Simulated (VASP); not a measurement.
# KMnF3 (Pm-3m) in VASP: a series of runs, part 2 of 2

VASP 6.6.1. Earlier steps stand in the parts before.

### 3 Single point, r2SCAN, collinear spin, ferromagnetic start (15.12 Å³/atom)

This run uses another cell than the first one, of 15.12 Å³/atom.

POSCAR reads:

```
KMnF3
1.0
    4.2283571516      0.0000000000      0.0000000000
    0.0000000000      4.2283571516      0.0000000000
    0.0000000000      0.0000000000      4.2283571516
K Mn F
1 1 3
Direct
    0.5000000000      0.5000000000      0.5000000000
    0.0000000000      0.0000000000      0.0000000000
    0.5000000000      0.0000000000      0.0000000000
    0.0000000000      0.5000000000      0.0000000000
    0.0000000000      0.0000000000      0.5000000000
```

INCAR.step1 reads:

```
SYSTEM = KMnF3
PREC = Accurate
ENCUT = 520
ISMEAR = 0
SIGMA = 0.02
LREAL = .False.
LASPH = .True.
NELM = 150
ISPIN = 2
MAGMOM = 0 4.65 0 0 0
LMAXMIX = 4
NBANDS = 34
GGA = PE
ALGO = Normal
EDIFF = 1E-4
LWAVE = .True.
LCHARG = .False.
```

INCAR.step2 reads:

```
SYSTEM = KMnF3
PREC = Accurate
ENCUT = 520
EDIFF = 1E-6
ISMEAR = 0
SIGMA = 0.02
LREAL = .False.
LASPH = .True.
NELM = 150
ALGO = Normal
ISIF = 2
LWAVE = .False.
LCHARG = .False.
ISPIN = 2
MAGMOM = 0 4.65 0 0 0
LORBIT = 11
LMAXMIX = 4
METAGGA = R2SCAN
LMIXTAU = .True.
NBANDS = 34
ISTART = 1
```

KPOINTS reads:

```
regular mesh
0
Gamma
  8 8 8
  0 0 0
```

Potentials or basis: VASP PAW PBE potentials, release 64 (K_sv, Mn_pv, F).

Started as:

```
> cat potpaw_PBE.64/K_sv/POTCAR potpaw_PBE.64/Mn_pv/POTCAR potpaw_PBE.64/F/POTCAR > POTCAR
> cp INCAR.step1 INCAR
> mpirun -np 1 vasp_std > vasp.out
> cp INCAR.step2 INCAR
> mpirun -np 1 vasp_std > vasp.out
```

OUTCAR:

```text
SYSTEM = KMnF3
   PREC = Accurate
   ENCUT = 520
   EDIFF = 1E-6
   ISMEAR = 0
   LREAL = .False.
   LASPH = .True.
   NELM = 150
   ISIF = 2
   ISPIN = 2
   LORBIT = 11
   METAGGA = R2SCAN
   ISTART = 1

 ion  position               nearest neighbor table
   1  0.500  0.500  0.500-
   2  0.000  0.000  0.000-   3 2.11   4 2.11   5 2.11   5 2.11   4 2.11   3 2.11
   3  0.500  0.000  0.000-   2 2.11   2 2.11
   4  0.000  0.500  0.000-   2 2.11   2 2.11
   5  0.000  0.000  0.500-   2 2.11   2 2.11

  LATTYP: Found a simple cubic cell.
 ALAT       =     4.2283571516

  Lattice vectors:

 A1 = (   4.2283571516,   0.0000000000,   0.0000000000)
 A2 = (   0.0000000000,   4.2283571516,   0.0000000000)
 A3 = (   0.0000000000,   0.0000000000,   4.2283571516)

Analysis of symmetry for initial positions (statically):
=====================================================================
 Subroutine PRICEL returns:
 Original cell was already a primitive cell.

 Routine SETGRP: Setting up the symmetry group for a
 simple cubic supercell.

 Subroutine GETGRP returns: Found 48 space group operations
 (whereof 48 operations were pure point group operations)
 out of a pool of 48 trial point group operations.

The static configuration has the point symmetry O_h .

Analysis of symmetry for dynamics (positions and initial velocities):
=====================================================================
 Subroutine PRICEL returns:
 Original cell was already a primitive cell.

 Routine SETGRP: Setting up the symmetry group for a
 simple cubic supercell.

 Subroutine GETGRP returns: Found 48 space group operations
 (whereof 48 operations were pure point group operations)
 out of a pool of 48 trial point group operations.

The dynamic configuration has the point symmetry O_h .

[... 166 lines left out ...]

 E-fermi :   2.2864     XC(G=0):  -9.8174

 val. band max:        2.1924824970   @ k =   0.5000   0.5000   0.5000
 cond. band min:       4.2847169143   @ k =   0.0000   0.0000   0.0000
 fundamental gap:      2.0922344173
 Fermi energy:         2.2863510224

 spin component 1

 k-point     1 :       0.0000    0.0000    0.0000
  band No.  band energies     occupation
      1     -49.9221      1.00000
      2     -49.9221      1.00000
      3     -49.9221      1.00000
      4     -29.3433      1.00000
      5     -23.2950      1.00000
      6     -22.9161      1.00000
[... 853 lines left out ...]
     32      12.1771      0.00000
     33      12.3058      0.00000

 [... further k-points ...]

 spin component 2

 k-point     1 :       0.0000    0.0000    0.0000
  band No.  band energies     occupation
      1     -43.4017      1.00000
      2     -43.4017      1.00000
      3     -43.4017      1.00000
      4     -29.3440      1.00000
      5     -23.1403      1.00000
      6     -22.7574      1.00000
[... 853 lines left out ...]
     32      12.6377      0.00000
     33      13.6189      0.00000

 [... further k-points ...]

 [bands above 33 left out]

------------------------ aborting loop because EDIFF is reached ----------------------------------------

  FORCE on cell =-STRESS in cart. coord.  units (eV):
  Direction    XX          YY          ZZ          XY          YZ          ZX
  --------------------------------------------------------------------------------------
  -------------------------------------------------------------------------------------
  Total       -0.9386353     -0.9386353     -0.9386353      0.0000000      0.0000000      0.0000000
  in kB      -19.8926415    -19.8926415    -19.8926415      0.0000000      0.0000000      0.0000000
  external PRESSURE =     -19.8926415 kB  Pullay stress =       0.0000000 kB

 VOLUME and BASIS-vectors are now :
 -----------------------------------------------------------------------------
  energy-cutoff  :      520.00
  volume of cell :       75.60
      direct lattice vectors                 reciprocal lattice vectors
     4.228357152  0.000000000  0.000000000     0.236498471  0.000000000  0.000000000
     0.000000000  4.228357152  0.000000000     0.000000000  0.236498471  0.000000000
     0.000000000  0.000000000  4.228357152     0.000000000  0.000000000  0.236498471

 POSITION                                       TOTAL-FORCE (eV/Angst)
 -----------------------------------------------------------------------------------
      2.11418      2.11418      2.11418         0.000000      0.000000      0.000000
      0.00000      0.00000      0.00000         0.000000      0.000000      0.000000
      2.11418      0.00000      0.00000         0.000000      0.000000      0.000000
      0.00000      2.11418      0.00000         0.000000      0.000000      0.000000
      0.00000      0.00000      2.11418         0.000000      0.000000      0.000000
 -----------------------------------------------------------------------------------
    total drift:                                0.000000      0.000000     -0.000000

  FREE ENERGIE OF THE ION-ELECTRON SYSTEM (eV)
  ---------------------------------------------------
  free  energy   TOTEN  =       -45.0914697164 eV

  energy  without entropy=      -45.0914697164  energy(sigma->0) =      -45.09146972

 total charge

# of ion       s       p       d       tot
------------------------------------------
    1        1.953   5.674   0.015   7.643
    2        0.168   6.144   4.950  11.262
    3        1.736   4.388   0.000   6.124
    4        1.736   4.388   0.000   6.124
    5        1.736   4.388   0.000   6.124
--------------------------------------------------
tot          7.328  24.983   4.966  37.277

 magnetization (x)

# of ion       s       p       d       tot
------------------------------------------
    1       -0.000  -0.000   0.000  -0.001
    2        0.023   0.021   4.584   4.628
    3        0.006   0.052   0.000   0.059
    4        0.006   0.052   0.000   0.059
    5        0.006   0.052   0.000   0.059
--------------------------------------------------
tot          0.042   0.177   4.584   4.803
```

OUTCAR.step1:

```text
SYSTEM = KMnF3
   PREC = Accurate
   ENCUT = 520
   ISMEAR = 0
   LREAL = .False.
   LASPH = .True.
[... 1984 lines left out ...]
      2.11418      0.00000      0.00000         0.000000      0.000000      0.000000
      0.00000      2.11418      0.00000         0.000000      0.000000      0.000000
      0.00000      0.00000      2.11418         0.000000      0.000000      0.000000
 -----------------------------------------------------------------------------------
    total drift:                                0.000000      0.000000     -0.000000

  FREE ENERGIE OF THE ION-ELECTRON SYSTEM (eV)
  ---------------------------------------------------
  free  energy   TOTEN  =       -28.3315616408 eV

  energy  without entropy=      -28.3315616408  energy(sigma->0) =      -28.33156164
```

OSZICAR.step1:

```text
N       E                     dE             d eps       ncg     rms          rms(c)
DAV:   1     0.449039031470E+03    0.44904E+03   -0.22704E+04  4816   0.130E+03
DAV:   2     0.304194960856E+01   -0.44600E+03   -0.42149E+03  5150   0.401E+02
DAV:   3    -0.298062764768E+02   -0.32848E+02   -0.32483E+02  5792   0.114E+02
DAV:   4    -0.312252963977E+02   -0.14190E+01   -0.14137E+01  7070   0.163E+01
DAV:   5    -0.312378391635E+02   -0.12543E-01   -0.12538E-01  5832   0.136E+00    0.156E+01
DAV:   6    -0.283121383939E+02    0.29257E+01   -0.10747E+01  5544   0.241E+01    0.121E+01
DAV:   7    -0.283344683346E+02   -0.22330E-01   -0.79890E-01  5202   0.632E+00    0.829E+00
DAV:   8    -0.283056587773E+02    0.28810E-01   -0.12033E-01  5498   0.271E+00    0.349E+00
DAV:   9    -0.283290698594E+02   -0.23411E-01   -0.25684E-02  5484   0.149E+00    0.591E-01
DAV:  10    -0.283308823891E+02   -0.18125E-02   -0.50851E-03  5582   0.425E-01    0.144E-01
DAV:  11    -0.283313545945E+02   -0.47221E-03   -0.26184E-04  4620   0.111E-01    0.755E-02
DAV:  12    -0.283315432498E+02   -0.18866E-03   -0.17521E-04  4112   0.899E-02    0.307E-02
DAV:  13    -0.283315616408E+02   -0.18391E-04   -0.24233E-05  3392   0.373E-02
   1 F= -.28331562E+02 E0= -.28331562E+02  d E =-.601515E-15  mag=     5.0000
```

Run time: 3 min. Hardware: 1 thread of Intel Xeon 6975P-C (Granite Rapids), shared host; peak memory 0.3 GiB.

Results:

* Free energy: -45.0915 eV
* Pressure: -2.0 GPa
* Band gap on the k mesh: 2.09 eV (least direct gap 3.53 eV)
* Net moment: 5.00 μB per cell
* Site moments: K -0.00; Mn +4.63; F +0.06 μB
* Valence electrons inside the program's atomic spheres: K 7.64; Mn 11.26; F 6.12

Caveat: the PAW data sets were made with another functional, which shifts forces and pressure a little; a cell with one magnetic atom can't hold antiferromagnetic order, which such compounds often take. r2SCAN opens gaps a little over a GGA but as a rule still falls short of measured ones.
